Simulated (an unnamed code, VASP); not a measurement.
## Cross-check of HfS2 between VASP and the unnamed code

Wanted: the spread between two codes on one cell, functional and k mesh. The structure shown is the start of the unnamed-code relaxation below; VASP solves that cell, so the two are compared at the walk's first step.

Main program and level: unnamed code; plane waves, with VASP 6.6.1 beside it; PBE with D3(BJ).

## 1. Starting point

It takes space group P-3m1 (No. 164, trigonal). Conventional cell: a = 3.678 Å, b = 3.678 Å, c = 5.746 Å, α = 90.00°, β = 90.00°, γ = 120.00°. S has 3 Hf at 2.57 Å nearest. Nearest to Hf lie 6 S at 2.57 Å. Farther neighbours and most contacts between anions are not listed.

## 2. The unnamed code: relaxation, PBE with D3(BJ)

The unnamed code runs on its PAW soft_1 files.

The two programs are compared at the cell with which this relaxation starts, whose forces are those of its first step.

Contents of input.yaml:

```yaml
crystal:
  lattice:
    - [3.6777903803, 0.0, 0.0]
    - [-1.8388951901, 3.1850598992, 0.0]
    - [0.0, 0.0, 5.7459930788]
  atoms:
    - { symbol: S, position: [0.6666666667, 0.3333333333, 0.7493635993] }
    - { symbol: S, position: [0.3333333333, 0.6666666667, 0.2506364007] }
    - { symbol: Hf, position: [0.0, 0.0, 0.0] }
kpoints:
  mp_grid: { grid: [12, 12, 8] }
hamiltonian:
  xc: pbe
  dispersion: d3bj
  pseudopotentials: { kind: paw, paw: { folder: soft_1 } }
scf:
  occupations: { method: gaussian, width: 0.02 }
output:
  forces: true
  stress: true
  eigenvalues: true
relax:
  adjacent_minimum: "off"
  f_tol: 0.001
  max_steps: 60
  cell: { stress_tol: 0.01, fix: [a, b, gamma] }
```

Started as:

```
$ dft run input.yaml --threads 4 --pin off --max-ram 10240MiB --backend cpu --events-out ev --progress --plain --runs-dir out
```

Numbers of over 12 decimals in the logs are rounded to 6 here.

The program printed:

```text
Engine: dft, aarch64-unknown-linux-gnu
Pseudopotentials: kind: paw
Pseudopotential: S, paw, valence charge 6, recommended cutoff 420 eV (normal), soft_1/S.paw
Pseudopotential: Hf, paw, valence charge 26, recommended cutoff 420 eV (normal), soft_1/Hf.paw
Functional definition: PBE
  parameter kappa = 0.804
  parameter beta = 0.066725
  exchange = pbe_x(kappa = kappa, mu = beta*pi^2/3)
  correlation = pbe_c(beta = beta)
Crystal: 3 atoms, lattice volume = 67.308 Å³
Basis set: ecut = 420 eV, 1339 PW (Γ), exchange–correlation on 50×50×80 points (8 copies of the dense FFT grid, shifted against one another)
Bands: 23, of which v1, the nominal top of the filled ones, is band 19 counted from 1 (18 counted from 0)
Symmetry: 12 space group operations
Space group: P-3m1 (ITA 164), of the structure as read, at distance tolerance 4.1e-5 Å
k-points: 131 of 1152
Non-local potential: S, projectors of the file, l = 0: 2, l = 1: 2, l = 2: 1
Non-local potential: Hf, projectors of the file, l = 0: 3, l = 1: 2, l = 2: 2, l = 3: 3
PAW form: soft (Blöchl's): semilocal exchange-correlation on the pseudo side does not see the compensation charge
PAW one-centre angular grid: S, 110 points (default); XC on 64 Gauss nodes
PAW one-centre angular grid: Hf, 590 points (default); XC on 64 Gauss nodes
Initial density: superposition of atomic densities (chi_scale 0.1, normalization cell, long waves kept (reshape's long-wave potential 0.06 eV rms))
Initial wavefunctions: pseudopotential atomic-orbital guess
Functional: x = pbe(κ = 0.804, μ = 0.219515), c = pbe(β = 0.066725)
SCF iter   1: F=—  HF=-17533.301075 eV  |F-HF|=—  |Δ(HF+E_count)|=         —  Δρ=5.75e-2  dr2=6.01e0  ethr=3.10e-3  ⟨swp⟩=6.1  Hψ=14258  notcnv=0
preconditioner: auto → Resta (q_TF=auto, 2.480 Å⁻¹)  ε∞=5.1  [insulator: Δε(μ)=0.427 eV  Ē_g=12.300 eV  σ=0.020 eV  W_gap=1.00  n_scr=22 (ndim 8)  ℏωp=24.8 eV  f_vac=0.018  D(μ)=0.00/eV (n_scr^D=0)  ε∞_Penn≈5.1]
SCF iter   2: F=—  HF=-17532.145164 eV  |F-HF|=—  |Δ(HF+E_count)|=    1.16e0  Δρ=2.36e-2  dr2=5.84e-1  ethr=3.10e-3  ⟨swp⟩=3.1  Hψ=6936  notcnv=0
SCF iter   3: F=—  HF=-17531.995955 eV  |F-HF|=—  |Δ(HF+E_count)|=   1.49e-1  Δρ=1.15e-2  dr2=1.20e-1  ethr=1.54e-3  ⟨swp⟩=2.0  Hψ=5502  notcnv=0
SCF iter   4: F=—  HF=-17531.974541 eV  |F-HF|=—  |Δ(HF+E_count)|=   2.14e-2  Δρ=5.41e-3  dr2=1.90e-2  ethr=3.15e-4  ⟨swp⟩=2.8  Hψ=6135  notcnv=0
SCF iter   5: F=—  HF=-17531.976471 eV  |F-HF|=—  |Δ(HF+E_count)|=   1.93e-3  Δρ=1.80e-3  dr2=2.29e-3  ethr=5.00e-5  ⟨swp⟩=2.0  Hψ=5477  notcnv=0
SCF iter   6: F=—  HF=-17531.977795 eV  |F-HF|=—  |Δ(HF+E_count)|=   1.32e-3  Δρ=4.20e-4  dr2=1.51e-4  ethr=6.01e-6  ⟨swp⟩=2.0  Hψ=5501  notcnv=0
SCF iter   7: F=—  HF=-17531.978062 eV  |F-HF|=—  |Δ(HF+E_count)|=   2.68e-4  Δρ=1.17e-4  dr2=1.73e-5  ethr=3.97e-7  ⟨swp⟩=2.0  Hψ=5522  notcnv=0
SCF iter   8: F=—  HF=-17531.978147 eV  |F-HF|=—  |Δ(HF+E_count)|=   8.44e-5  Δρ=2.95e-5  dr2=6.44e-7  ethr=4.56e-8  ⟨swp⟩=2.0  Hψ=4980  notcnv=0
SCF iter   9: F=-17531.978148 eV  HF=-17531.978148 eV  |F-HF|=1.37e-7  |Δ(HF+E_count)|=   1.57e-6  Δρ=8.63e-6  dr2=7.31e-8  ethr=2.63e-10  ⟨swp⟩=8.3  Hψ=16748  notcnv=0
SCF 1 converged in 9 iterations: F = -17531.978148 eV  dr2 = 7.31e-8
  greatest PAW one-centre occupation: 0.999 electrons in one spin orbital (limit 2), on the Hf atom at site 2 (counted from 0), in its partial waves of l = 0
relax step   1: F+E_penalty+E_count = -17531.97814828 eV  Δ(F+E_penalty+E_count) = +0.000e0 eV  max|allowed force component| = 1.897e-1 eV/Å  Δτ_max = 0.0000 Å  P = -2.988 GPa  Ω = 67.308 Å³  fix = [a, b, gamma]  reactions: a -3.845, b -3.845 GPa  (9 SCF iters, dr2 threshold 1.00e-7 eV, accepted)
[...]
relax step   3: F+E_penalty+E_count = -17531.98134603 eV  Δ(F+E_penalty+E_count) = -3.198e-3 eV  max|allowed force component| = 1.207e-3 eV/Å  Δτ_max = 0.0111 Å  P = -2.080 GPa  Ω = 67.052 Å³  energy of the carried Pulay correction = +4.943e-5 eV  fix = [a, b, gamma]  reactions: a -3.109, b -3.109 GPa  (11 SCF iters, accepted)
[...]
relax step   4: F+E_penalty+E_count = -17531.98135122 eV  Δ(F+E_penalty+E_count) = -5.193e-6 eV  max|allowed force component| = 1.957e-5 eV/Å  Δτ_max = 0.0003 Å  P = -2.069 GPa  Ω = 67.031 Å³  energy of the carried Pulay correction = +5.355e-5 eV  fix = [a, b, gamma]  reactions: a -3.103, b -3.103 GPa  (5 SCF iters, dr2 threshold 1.04e-9 eV, accepted)
[...]
relax step   5: F+E_penalty+E_count = -17531.98129988 eV  Δ(F+E_penalty+E_count) = +5.134e-5 eV  max|allowed force component| = 5.224e-5 eV/Å  Δτ_max = 0.0000 Å  P = -2.068 GPa  Ω = 67.031 Å³  fix = [a, b, gamma]  reactions: a -3.102, b -3.102 GPa  stress off target by 1.67e-3 GPa on what of the cell is left free  SCF on the basis re-selected at this cell (its energy is not comparable with the rows above)  (9 SCF iters)
basis re-selected at this cell: Δ(F+E_penalty+E_count) = +5.134e-5 eV, ΔP = +0.000 GPa vs the last step (what re-selecting the basis moved, of the pressure what is left beyond the Pulay correction that the steps carried, after the strain that the cell walked since its last selection, with what the two solves' SCF thresholds leave and, on support functions, any second-order correction that the steps lacked; it is no m [...]
SCF converged after 9 iterations
Free energy (F): -17531.981300 eV
Harris-Foulkes:  -17531.981300 eV  (|F-HF|=3.64e-12)
Internal energy: -17531.981300 eV  (E = F + TS)
E sigma→0 (E₀):  -17531.981300 eV
Fermi energy:    9.176518 eV
--- Per-component energies (eV) ---
  E_band       = -231.720164
  E_kinetic    = 615.358870
  E_local      = -9305.174129  (includes V_loc(G=0)·N_el)
  E_nonlocal   = 129.900203
  E_hartree    = 4412.870993
  E_xc         = -443.662183
  E_vxc        = -419.258603  (∫ρ·V_xc dr)
  E_paw        = -8914.543887  (= ΣΔE_a)
  E_vpaw       = -78.288550  (= ΣTr[D̂ρ^β])
  E_aug_tail   = 0.000077  (compensation charges beyond the density's cutoff)
  E_ewald      = -4025.742728
  E_disp       = -0.988517  (pairwise vdW)
  E_smearing   = -0.000000  (= −TS)
  E_closure    = 0.000000  (closes the sum)
  Σ components = -17531.981300   (vs F -17531.981300, Δ=0.00e0)
--- Forces (eV/Å), atoms counted from 1 ---
  atom   1  S      0.00000000    -0.00000000    -0.00005224
  atom   2  S     -0.00000000     0.00000000     0.00005224
  atom   3  Hf     0.00000000     0.00000000     0.00000000
  max |Σ_I F_I| component: 9.25e-18 eV/Å
--- Stress (GPa, compression-positive) ---
       -3.101715       0.000000       0.000000
        0.000000      -3.101715      -0.000000
        0.000000      -0.000000      -0.001671
  P = ⅓ Tr σ = -2.0684 GPa (-20.684 kbar)
--- Band table (eV; the first three rows and the last of 131) ---
  k-point 0: bands = [... 15 lower, 5.6197, 8.3533, 8.3533, 8.6974, 10.4178, 10.4178, 11.1430, 13.7964]
  k-point 1: bands = [... 15 lower, 5.6275, 8.3271, 8.3271, 8.4176, 10.4094, 10.4094, 11.1931, 13.8685]
  k-point 2: bands = [... 15 lower, 5.6466, 7.7717, 8.2646, 8.2646, 10.3885, 10.3885, 11.2604, 14.0517]
  k-point 130: bands = [... 15 lower, 4.8073, 6.2557, 6.7909, 6.7909, 11.1569, 11.7976, 11.7976, 14.6650]
--- Relaxed structure (4 steps of the walk, 3 accepted, 1 SCFs on fresh bases) ---
  F+E_penalty+E_count = -17531.98129988 eV   max|allowed force component| = 5.224e-5 eV/Å   (the final SCF, on the basis selected at the relaxed cell)
  cell:  # Å, volume = 67.0306 Å³
    - [3.677790, -2.8867486643366084e-11, -9.73323147457521e-19]
    - [-1.838895, 3.185060, 0]
    - [-1.5206706990836702e-18, -8.779596374408633e-19, 5.722269]
  atoms:
    - { symbol: S, position: [0.666667, 0.333333, 0.751241] }
    - { symbol: S, position: [0.333333, 0.666667, 0.248759] }
    - { symbol: Hf, position: [0, 0, 0] }
```

Wall time 13 s (4 threads of Arm Neoverse V2, shared host); peak memory 0.48 GiB.

The column dr2 measures how far the density is from self-consistency, as an energy; F and HF (Harris–Foulkes) agree once it is small.

## 3. VASP: single point, PBE with D3(BJ), start cell, pair 1

The same cell, functional, mesh and smearing now go to VASP, with its own data sets.

Lines of VASP's logs that name or quote its potential files are left out.

Contents of INCAR:

```
SYSTEM = HfS2
PREC = Accurate
ENCUT = 400
EDIFF = 1E-06
NELM = 120
ISMEAR = 0
SIGMA = 0.02
LREAL = .FALSE.
ALGO = Normal
GGA = PE
IVDW = 12
NBANDS = 17
LASPH = .TRUE.
LORBIT = 11
LWAVE = .FALSE.
LCHARG = .FALSE.
ISIF = 2
GGA_COMPAT = .FALSE.
EFERMI = MIDGAP
KPAR = 2
```

Contents of POSCAR:

```
HfS2
1.0
    3.6777900000      0.0000000000      0.0000000000
   -1.8388950000      3.1850600000      0.0000000000
    0.0000000000      0.0000000000      5.7459930000
S Hf
2 1
Direct
    0.6666667190      0.3333334380      0.7493636000
    0.3333332810      0.6666665620      0.2506364000
    0.0000000000      0.0000000000      0.0000000000
```

Contents of KPOINTS:

```
Automatic mesh
0
Gamma
12 12 8
0 0 0
```

Potentials, in the order of the species: S and Hf_pv (PBE family, release 64).

Started as:

```
$ mpirun -np 2 vasp_std
```

The program printed:

```text
[banner, memory and clock lines left out]
running    2 mpi-ranks, on    1 nodes
 distrk:  each k-point on    1 cores,    2 groups
 distr:  one band on    1 cores,    1 groups

 POSCAR found type information on POSCAR S Hf
 POSCAR found :  2 types and       3 ions
 LDA part: xc-table for (Slater+PW92), standard interpolation
 POSCAR, INCAR and KPOINTS ok, starting setup
 FFT: planning ... GRIDC
 FFT: planning ... GRID_SOFT
 FFT: planning ... GRID
 WAVECAR not read
 entering main loop
       N       E                     dE             d eps       ncg     rms          rms(c)
DAV:   1     0.768556682941E+02    0.76856E+02   -0.95253E+03  4486   0.933E+02
DAV:   2    -0.203753795468E+02   -0.97231E+02   -0.94865E+02  5882   0.215E+02
DAV:   3    -0.247209184591E+02   -0.43455E+01   -0.43338E+01  6042   0.413E+01
DAV:   4    -0.247710877841E+02   -0.50169E-01   -0.50146E-01  6233   0.518E+00
DAV:   5    -0.247721269768E+02   -0.10392E-02   -0.10390E-02  6295   0.679E-01    0.465E+01
DAV:   6    -0.229597022777E+02    0.18124E+01   -0.51177E+00  5126   0.108E+01    0.354E+01
DAV:   7    -0.229119370468E+02    0.47765E-01   -0.15158E+00  6137   0.713E+00    0.461E+00
DAV:   8    -0.228688104407E+02    0.43127E-01   -0.22255E-01  5352   0.263E+00    0.156E+00
DAV:   9    -0.228653437489E+02    0.34667E-02   -0.23776E-02  5822   0.928E-01    0.656E-01
DAV:  10    -0.228654655955E+02   -0.12185E-03   -0.32339E-03  5744   0.302E-01    0.301E-01
DAV:  11    -0.228655170071E+02   -0.51412E-04   -0.77594E-05  5800   0.684E-02    0.148E-01
DAV:  12    -0.228655177126E+02   -0.70553E-06   -0.19380E-05  5660   0.231E-02    0.231E-02
DAV:  13    -0.228655195815E+02   -0.18688E-05   -0.53413E-06  5578   0.127E-02    0.562E-03
DAV:  14    -0.228655196569E+02   -0.75427E-07   -0.60991E-07  3972   0.491E-03
   1 F= -.23849588E+02 E0= -.23849588E+02  d E =0.000000E+00
```

From OUTCAR (step 3):

```text
ion  position               nearest neighbor table
   1  0.667  0.333  0.749-   3 2.57   3 2.57   3 2.57
   2  0.333  0.667  0.251-   3 2.57   3 2.57   3 2.57
   3  0.000  0.000  0.000-   2 2.57   1 2.57   1 2.57   2 2.57   1 2.57   2 2.57

  LATTYP: Found a hexagonal cell.
 ALAT       =     3.6777900000
 C/A-ratio  =     1.5623494000

 Subroutine GETGRP returns: Found 12 space group operations
 (whereof 12 operations were pure point group operations)

The static configuration has the point symmetry D_3d.

 Found    131 irreducible k-points:

   k-points           NKPTS =    131   k-points in BZ     NKDIM =    131   number of bands    NBANDS=     17

   dimension x,y,z NGX =    24 NGY =   24 NGZ =   40
   dimension x,y,z NGXF=    48 NGYF=   48 NGZF=   80

   ENCUT  =  400.0 eV  29.40 Ry    5.42 a.u.   6.00  6.00  9.37*2*pi/ulx,y,z

   NELECT =      22.0000    total number of electrons

 k-points in reciprocal lattice and weights: Automatic mesh
   0.00000000  0.00000000  0.00000000       0.001
   0.08333333 -0.00000000  0.00000000       0.005
   0.16666667  0.00000000  0.00000000       0.005
   0.25000000  0.00000000  0.00000000       0.005
   0.33333333  0.00000000  0.00000000       0.005
   0.41666667  0.00000000  0.00000000       0.005
   0.50000000  0.00000000  0.00000000       0.003
   0.08333333  0.08333333  0.00000000       0.005
   0.16666667  0.08333333  0.00000000       0.010
[...]
0.33333333  0.25000000  0.50000000       0.010
   0.33333333  0.33333333  0.50000000       0.002

 average (electrostatic) potential at core
       1 -87.1904       2 -87.1904       3 -39.3971

 E-fermi :   3.9523

 k-point     1 :       0.0000    0.0000    0.0000
  band No.  band energies     occupation
    ...
      7       0.5121      2.00000
      8       0.5121      2.00000
      9       3.1591      2.00000
     10       3.1591      2.00000
     11       3.4774      2.00000
     12       5.2350      0.00000
     13       5.2350      0.00000
     14       5.8895      0.00000
     15       8.5296      0.00000
     16       8.5296      0.00000
    ...

 k-point     2 :       0.0833   -0.0000    0.0000
  band No.  band energies     occupation
    ...
      7       0.4378      2.00000
      8       0.5540      2.00000
      9       2.6481      2.00000
     10       2.9636      2.00000
     11       3.4560      2.00000
     12       5.2668      0.00000
     13       5.4650      0.00000
     14       6.0119      0.00000
     15       8.2347      0.00000
     16       8.5193      0.00000
    ...

 k-point     3 :       0.1667    0.0000    0.0000
  band No.  band energies     occupation
    ...
      7       0.2834      2.00000
      8       0.6626      2.00000
      9       1.6317      2.00000
     10       2.5744      2.00000
     11       3.2779      2.00000
     12       5.1330      0.00000
     13       5.9340      0.00000
     14       6.3228      0.00000
     15       8.2593      0.00000
     16       8.5702      0.00000
    ...

 Edisp (eV)   -0.98407

  Total      -1.87889    -1.87889    -0.74127     0.00000     0.00000     0.00000
  in kB     -44.72421   -44.72422   -17.64492     0.00000     0.00000     0.00000
  external pressure =      -35.70 kB  Pullay stress =        0.00 kB

  energy-cutoff  :      400.00
  volume of cell :       67.31
      direct lattice vectors                 reciprocal lattice vectors
     3.677790000  0.000000000  0.000000000     0.271902420  0.156982914  0.000000000
    -1.838895000  3.185060000  0.000000000     0.000000000  0.313965828  0.000000000
     0.000000000  0.000000000  5.745993000     0.000000000  0.000000000  0.174034323

 POSITION                                       TOTAL-FORCE (eV/Angst)
 -----------------------------------------------------------------------------------
      1.83889      1.06169      4.30584         0.000000     -0.000000      0.253506
      0.00000      2.12337      1.44015        -0.000000      0.000000     -0.253506
      0.00000      0.00000      0.00000         0.000000      0.000000      0.000000
 -----------------------------------------------------------------------------------
    total drift:                                0.000000     -0.000000      0.000000

  FREE ENERGIE OF THE ION-ELECTRON SYSTEM (eV)
  ---------------------------------------------------
  free  energy   TOTEN  =       -23.8495877466 eV

  energy  without entropy=      -23.8495877466  energy(sigma->0) =      -23.84958775

 total charge
# of ion       s       p       d       tot
------------------------------------------
    1        1.342   2.418   0.000   3.760
    2        1.342   2.418   0.000   3.760
    3        0.305   6.497   1.399   8.201
--------------------------------------------------
tot          2.989  11.334   1.399  15.721

[... 3 further parts left out ...]
```

The run ends at a pressure of -3.57 GPa, with forces up to 0.25 eV/Å.

## 4. Differences

Known differences besides the potentials themselves: the data sets hold 38 valence electrons in the unnamed code (on its PAW soft_1 files) and 22 in VASP; the cutoff is 420 eV in the unnamed code and 400 eV in VASP. Total energies have different zeros and are not compared.

Forces (eV/Å; atoms numbered as in POSCAR):

| atom | unnamed code x, y, z | VASP x, y, z |
| --- | --- | --- |
| S1 | 0.000, 0.000, 0.190 | 0.000, 0.000, 0.254 |
| S2 | 0.000, 0.000, -0.190 | 0.000, 0.000, -0.254 |
| Hf3 | 0.000, 0.000, 0.000 | 0.000, 0.000, 0.000 |

The forces differ by 30 meV/Å r.m.s., which is 25.2 % of the r.m.s. force of 0.119 eV/Å (both taken over all components).

## 5. The unnamed code: relaxation, PBE with D3(BJ)

The two programs are compared at the cell with which this relaxation starts, whose forces are those of its first step. The cell compared in this pair holds 68.35 Å³, against 67.31 Å³ for the pair before.

The structure compared here is the start of the unnamed-code relaxation; VASP solves that cell, so the two are compared at the walk's first step.

input.yaml, the sections that differ from step 2:

```yaml
crystal:
  lattice:
    - [3.7138471488, 0.0, 0.0]
    - [-1.8569235744, 3.2162859766, 0.0]
    - [0.0, 0.0, 5.7222692066]
  atoms:
    - { symbol: S, position: [0.6666666667, 0.3333333333, 0.7512405475] }
    - { symbol: S, position: [0.3333333333, 0.6666666667, 0.2487594525] }
    - { symbol: Hf, position: [0.0, 0.0, 0.0] }
# kpoints, hamiltonian, scf, output, relax: as in step 2
```

Started as:

```
$ dft run input.yaml --threads 4 --pin off --max-ram 10240MiB --backend cpu --events-out ev --progress --plain --runs-dir out
```

The program printed:

```text
[...]
Crystal: 3 atoms, lattice volume = 68.351 Å³
Basis set: ecut = 420 eV, 1339 PW (Γ), exchange–correlation on 50×50×80 points (8 copies of the dense FFT grid, shifted against one another)
Bands: 23, of which v1, the nominal top of the filled ones, is band 19 counted from 1 (18 counted from 0)
Symmetry: 12 space group operations
[...]
k-points: 131 of 1152
[...]
--- Relaxed structure (4 steps of the walk, 3 accepted, 1 SCFs on fresh bases) ---
[...]
cell:  # Å, volume = 68.0495 Å³
    - [3.713847, 0, -6.069021066632939e-19]
    - [-1.856924, 3.216286, 3.034510533316704e-19]
    - [-9.351104386512234e-19, 0, 5.697001]
  atoms:
    - { symbol: S, position: [0.666667, 0.333333, 0.753119] }
    - { symbol: S, position: [0.333333, 0.666667, 0.246881] }
    - { symbol: Hf, position: [0, 0, 3.0315306976050634e-19] }
[key lines of the parts left out:]
SCF converged after 7 iterations
Free energy (F): -17531.950028 eV
Fermi energy:    9.032094 eV
P = ⅓ Tr σ = -2.9905 GPa (-29.905 kbar)
```

It took 13 s on 4 threads of Arm Neoverse V2, shared host; peak memory 0.49 GiB.

[end of part 1 of 2]

[Lines on the potential files, build, host, timing and source positions are cut from VASP's logs without a mark.]

[Logs are printed without paths, hosts, clocks, repeated set-up lines and the standing remarks that a program may print on its own settings, such as how far it seeks lower states.]

[Hosts, paths, dates, database ids (printed as entryN), source tags and the programs' standing remarks are cut or masked in the printed files.]

[VASP runs that did not converge can be left out without a line of their own.]
